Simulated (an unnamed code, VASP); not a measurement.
One calculation of Ca3GeN, two programs

```
CELL_PARAMETERS angstrom
4.75730 0.00000 0.00000
0.00000 4.75730 0.00000
0.00000 0.00000 4.75730
ATOMIC_POSITIONS crystal
Ca 0.00000 0.50000 0.50000
Ca 0.50000 0.00000 0.50000
Ca 0.50000 0.50000 0.00000
Ge 0.00000 0.00000 0.00000
N 0.50000 0.50000 0.50000
```

Alike in both runs: task single point; functional PBE; k mesh 5 × 5 × 5; occupations fermi-dirac, width 0.02 eV; no spin polarisation.

```csv
,VASP,unnamed code
version,VASP 6.6.1,unnamed code
potentials or method,"VASP PAW PBE potentials, release 64 (Ca_sv, Ge_d, N), cutoff 520 eV","all-electron LAPW, scalar-relativistic"
```

```tsv
	VASP	unnamed code	unnamed code less VASP
pressure (GPa)	2.5	2.3	-0.24
```

The unnamed code ran all-electron here, so the differences hold the error of VASP's frozen core and of both bases.
